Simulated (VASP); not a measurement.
# MgCd3 (P-6m2) in VASP: notebook, part 2 of 3

VASP 6.6.1.

## Step 3: Single point, PBEsol

This run uses another cell than the first one, of 22.42 Å³/atom, 1.024 times its volume.

INCAR reads:

```
SYSTEM = MgCd3
PREC = Accurate
ENCUT = 520
EDIFF = 1E-6
ISMEAR = -1
SIGMA = 0.05
LREAL = .False.
LASPH = .True.
NELM = 80
ALGO = Normal
ISIF = 2
LWAVE = .False.
LCHARG = .True.
GGA = PS
LELF = .True.
LVHAR = .True.
NBANDS = 27
```

KPOINTS reads:

```
Automatic mesh
0
Gamma
  8 8 3
  0 0 0
```

POSCAR reads:

```
MgCd3
1.0
    3.1859756413      0.0000000000      0.0000000000
   -1.5929878257      2.7591358444      0.0000000000
    0.0000000000      0.0000000000     10.2030028034
Mg Cd
1 3
Direct
    0.0000000000      0.0000000000      0.5000000000
    0.0000000000      0.0000000000      0.0000000000
    0.6666666667      0.3333333333      0.7477864600
    0.6666666667      0.3333333333      0.2522135400
```

Potentials or basis: VASP PAW PBE potentials, release 64 (Mg, Cd).

Run with:

```sh
$ cat potpaw_PBE.64/Mg/POTCAR potpaw_PBE.64/Cd/POTCAR > POTCAR
$ mpirun -np 1 vasp_std > vasp.out
```

OUTCAR:

```text
SYSTEM = MgCd3
   PREC = Accurate
   ENCUT = 520
   EDIFF = 1E-6
   ISMEAR = -1
   LREAL = .False.
   LASPH = .True.
   NELM = 80
   ISIF = 2
   GGA = PS

 ion  position               nearest neighbor table
   1  0.000  0.000  0.500-   3 3.13   4 3.13   3 3.13   4 3.13   3 3.13   4 3.13
   2  0.000  0.000  0.000-   3 3.16   4 3.16   3 3.16   4 3.16   3 3.16   4 3.16
   3  0.667  0.333  0.748-   1 3.13   1 3.13   1 3.13   2 3.16   2 3.16   2 3.16
   4  0.667  0.333  0.252-   1 3.13   1 3.13   1 3.13   2 3.16   2 3.16   2 3.16

  LATTYP: Found a hexagonal cell.
 ALAT       =     3.1859756413
 C/A-ratio  =     3.2024735755

  Lattice vectors:

 A1 = (   3.1859756413,   0.0000000000,   0.0000000000)
 A2 = (  -1.5929878257,   2.7591358444,   0.0000000000)
 A3 = (   0.0000000000,   0.0000000000,  10.2030028034)

Analysis of symmetry for initial positions (statically):
=====================================================================
 Subroutine PRICEL returns:
 Original cell was already a primitive cell.

 Routine SETGRP: Setting up the symmetry group for a
 hexagonal supercell.

 Subroutine GETGRP returns: Found 12 space group operations
 (whereof 12 operations were pure point group operations)
 out of a pool of 24 trial point group operations.

The static configuration has the point symmetry D_3h.

Analysis of symmetry for dynamics (positions and initial velocities):
=====================================================================
 Subroutine PRICEL returns:
 Original cell was already a primitive cell.

 Routine SETGRP: Setting up the symmetry group for a
 hexagonal supercell.

 Subroutine GETGRP returns: Found 12 space group operations
 (whereof 12 operations were pure point group operations)
 out of a pool of 24 trial point group operations.

The dynamic configuration has the point symmetry D_3h.

 Subroutine INISYM returns: Found 12 space group operations
 (whereof 12 operations are pure point group operations),
 and found     1 'primitive' translations

----------------------------------------------------------------------------------------

                                     Primitive cell

  volume of cell :      89.6899

  direct lattice vectors                    reciprocal lattice vectors
     3.185975641  0.000000000  0.000000000     0.313875595  0.181216160  0.000000000
    -1.592987826  2.759135844  0.000000000     0.000000000  0.362432318  0.000000000
     0.000000000  0.000000000 10.203002803     0.000000000  0.000000000  0.098010362

  length of vectors
     3.185975641  3.185975647 10.203002803     0.362432319  0.362432318  0.098010362

  position of ions in fractional coordinates (direct lattice)
     0.000000000  0.000000000  0.500000000
     0.000000000  0.000000000  0.000000000
     0.666666667  0.333333333  0.747786460
     0.666666667  0.333333333  0.252213540

  ion indices of the primitive-cell ions
   primitive index   ion index
                 1           1
                 2           2
                 3           3
                 4           4

----------------------------------------------------------------------------------------

 KPOINTS: Automatic mesh

Automatic generation of k-mesh.
 Grid dimensions read from file:
 generate k-points for:    8    8    3

 Generating k-lattice:

  Cartesian coordinates                     Fractional coordinates (reciprocal lattice)
     0.039234449  0.022652020  0.000000000     0.125000000  0.000000000  0.000000000
     0.000000000  0.045304040  0.000000000     0.000000000  0.125000000  0.000000000
     0.000000000  0.000000000  0.032670121     0.000000000  0.000000000  0.333333333

  Length of vectors
     0.045304040  0.045304040  0.032670121

  Shift w.r.t. Gamma in fractional coordinates (k-lattice)
     0.000000000  0.000000000  0.000000000

 Subroutine IBZKPT returns following result:
 ===========================================

 Found     20 irreducible k-points:

 Following reciprocal coordinates:
            Coordinates               Weight
  0.000000  0.000000  0.000000      1.000000
  0.125000  0.000000  0.000000      6.000000
  0.250000  0.000000  0.000000      6.000000
  0.375000  0.000000  0.000000      6.000000
  0.500000  0.000000  0.000000      3.000000
  0.125000  0.125000  0.000000      6.000000
[... 12 lines left out ...]
  0.250000  0.250000  0.333333     12.000000
  0.375000  0.250000  0.333333     12.000000
   k-points           NKPTS =     20   k-points in BZ     NKDIM =     20   number of bands    NBANDS=     27
   number of dos      NEDOS =    301   number of ions     NIONS =      4
   total plane-waves  NPLWV =  46080
   dimension x,y,z NGX =    24 NGY =   24 NGZ =   80
   dimension x,y,z NGXF=    48 NGYF=   48 NGZF=  160
   ions per type =               1   3
   NGX,Y,Z   is equivalent  to a cutoff of  12.52, 12.52, 13.04 a.u.
   NGXF,Y,Z  is equivalent  to a cutoff of  25.05, 25.05, 26.07 a.u.
 SYSTEM =  MgCd3
   PREC   = accura    normal or accurate (medium, high low for compatibility)
   ISTART =      0    job   : 0-new  1-cont  2-samecut
   ICHARG =      2    charge: 1-file 2-atom 10-const
   ISPIN  =      1    spin polarized calculation?
   LNONCOLLINEAR =      F non collinear calculations
   LSORBIT =      F    spin-orbit coupling
   LASPH  =      T    aspherical Exc in radial PAW
   ENCUT  =  520.0 eV  38.22 Ry    6.18 a.u.   5.92  5.92 18.97*2*pi/ulx,y,z
   NELM   =     80;   NELMIN=  2; NELMDL= -5     # of ELM steps
   EDIFF  = 0.1E-05   stopping-criterion for ELM
   LREAL  =      F    real-space projection
   EDIFFG = 0.1E-04   stopping-criterion for IOM
   NSW    =      0    number of steps for IOM
   IBRION =     -1    ionic relax: 0-MD 1-quasi-New 2-CG
   NFREE  =      0    steps in history (QN), initial steepest desc. (CG)
   ISIF   =      2    stress and relaxation
   ISYM   =      2    0-nonsym 1-usesym 2-fastsym
   POTIM  = 0.5000    time-step for ionic-motion
   TEBEG  =    0.0;   TEEND  =   0.0 temperature during run
   PSTRESS=    0.0 pullay stress
   NELECT =      38.0000    total number of electrons
   NUPDOWN=      -1.0000    fix difference up-down
   EMIN   =  10.00;   EMAX   =-10.00  energy-range for DOS
   EFERMI =   0.00;   METHOD = LEGACY
   ISMEAR =    -1;   SIGMA  =   0.05  broadening in eV -4-tet -1-fermi 0-gaus
   EFERMI_NEDOS =   21; number of points for ismear=-14 and -15
   IALGO  =     38    algorithm
   IMIX   =      4    mixing-type and parameters
     AMIX     =   0.40;   BMIX     =  1.00
     AMIX_MAG =   1.60;   BMIX_MAG =  1.00
  volume/ion in A,a.u.               =      22.42       151.31
  Fermi-wavevector in a.u.,A,eV,Ry     =   1.229575  2.323559 20.570015  1.511853
  Thomas-Fermi vector in A             =   2.364456
   LORBIT       =      0    0 simple, 1 ext, 2 COOP (PROOUT), +10 PAW based schemes
   GGA     = PS    functional components
   LHFCALC =     F    Hartree Fock is set to
   AEXX    =    0.0000 exact exchange contribution
   IVDW    =     0    specifies the selected vdW correction
   LEPSILON=     F    determine dielectric tensor
   LRPA    =     F    only Hartree local field effects (RPA)
 non-spin polarized calculation
  energy-cutoff  :      520.00
  volume of cell :       89.69
 maximum number of plane-waves:      2434
 NGX is ok and might be reduce to    24
   NGX = 11   NGY = 11   NGZ = 37

 number of electron      37.9999991 magnetization

 Free energy of the ion-electron system (eV)
  ---------------------------------------------------
  ext. energy  EPLUGINS =         0.00000000
  ---------------------------------------------------
  free energy    TOTEN  =        -5.45314699 eV

  energy without entropy =       -5.43871373  energy(sigma->0) =       -5.44593036

 E-fermi :   2.4933     XC(G=0): -10.4185

 val. band max:        2.4744010443   @ k =   0.5000   0.0000   0.0000
 cond. band min:       2.5018850323   @ k =   0.3750   0.1250   0.3333
 fundamental gap:      0.0274839880
 Fermi energy:         2.4933172251

 k-point     1 :       0.0000    0.0000    0.0000
  band No.  band energies     occupation
      1      -6.8310      2.00000
      2      -6.6557      2.00000
      3      -6.4893      2.00000
      4      -6.4026      2.00000
      5      -6.4026      2.00000
      6      -6.3992      2.00000
[... 19 lines left out ...]
     26      15.0001      0.00000
     27      15.3085      0.00000
[... 547 lines left out ...]
      5      -6.3931      2.00000
      6      -6.3639      2.00000
[... 19 lines left out ...]
     26       6.5380      0.00000
     27       7.9066      0.00000

------------------------ aborting loop because EDIFF is reached ----------------------------------------

  FORCE on cell =-STRESS in cart. coord.  units (eV):
  Direction    XX          YY          ZZ          XY          YZ          ZX
  --------------------------------------------------------------------------------------
  -------------------------------------------------------------------------------------
  Total       -1.6324542     -1.6324542     -2.0685687      0.0000000      0.0000000      0.0000000
  in kB      -29.1613776    -29.1613777    -36.9519186      0.0000001      0.0000000      0.0000000
  external PRESSURE =     -31.7582246 kB  Pullay stress =       0.0000000 kB

 VOLUME and BASIS-vectors are now :
 -----------------------------------------------------------------------------
  energy-cutoff  :      520.00
  volume of cell :       89.69
      direct lattice vectors                 reciprocal lattice vectors
     3.185975641  0.000000000  0.000000000     0.313875595  0.181216160  0.000000000
    -1.592987826  2.759135844  0.000000000     0.000000000  0.362432318  0.000000000
     0.000000000  0.000000000 10.203002803     0.000000000  0.000000000  0.098010362

 POSITION                                       TOTAL-FORCE (eV/Angst)
 -----------------------------------------------------------------------------------
      0.00000      0.00000      5.10150         0.000000     -0.000000     -0.000000
      0.00000      0.00000      0.00000        -0.000000      0.000000     -0.000000
      1.59299      0.91971      7.62967        -0.000000     -0.000000      0.039916
      1.59299      0.91971      2.57334         0.000000      0.000000     -0.039916
 -----------------------------------------------------------------------------------
    total drift:                               -0.000000      0.000000      0.000000

  FREE ENERGIE OF THE ION-ELECTRON SYSTEM (eV)
  ---------------------------------------------------
  free  energy   TOTEN  =        -5.4531469902 eV

  energy  without entropy=       -5.4387137311  energy(sigma->0) =       -5.44593036
```

stdout:

```text
POSCAR found type information on POSCAR MgCd
 POSCAR found :  2 types and       4 ions
 scaLAPACK will be used
 -----------------------------------------------------------------------------
|                                                                             |
|                                                                             |
|     You enforced a specific xc type in the INCAR file but a different       |
|     I HOPE YOU KNOW WHAT YOU ARE DOING!                                     |
|                                                                             |
 -----------------------------------------------------------------------------

 LDA part: xc-table for (Slater+PW92), standard interpolation
 POSCAR, INCAR and KPOINTS ok, starting setup
 FFT: planning ... GRIDC
 FFT: planning ... GRID_SOFT
 FFT: planning ... GRID
 WAVECAR not read
 entering main loop
```

Run time: 18 s. Hardware: 1 thread of Intel Xeon 6975P-C (Granite Rapids), shared host; peak memory 0.21 GiB.

What came out:

```yaml
Free_energy: -5.4531 eV
Pressure: -3.2 GPa
Largest_force: 0.040 eV/Å
Band_gap_on_the_k_mesh: zero (band 19 reaches 3.70 eV, above the bottom of band 20 at 1.43 eV)
```

Forces on the atoms (eV/Å):
```
Mg   0.000  0.000  0.000
Cd   0.000  0.000  0.000
Cd   0.000  0.000  0.040
Cd   0.000  0.000 -0.040
```

Stress tensor (GPa, compression positive):
```
-2.92  0.00  0.00
 0.00 -2.92  0.00
 0.00  0.00 -3.70
```

Levels at points of the mesh, in eV from the Fermi level:
| k point | band 17 | band 18 | band 19 | band 20 | band 21 | band 22 |
| --- | --- | --- | --- | --- | --- | --- |
| (0.00, 0.00, 0.00) | -6.77 | -6.21 | -1.98 | -1.07 | 5.76 | 6.60 |
| (0.50, 0.00, 0.00) | -2.46 | -1.51 | -1.42 | -0.74 | -0.02 | 3.01 |

Caveat: the PAW data sets were made with another functional, which shifts forces and pressure a little.

(Part 2 of 3 ends here.)
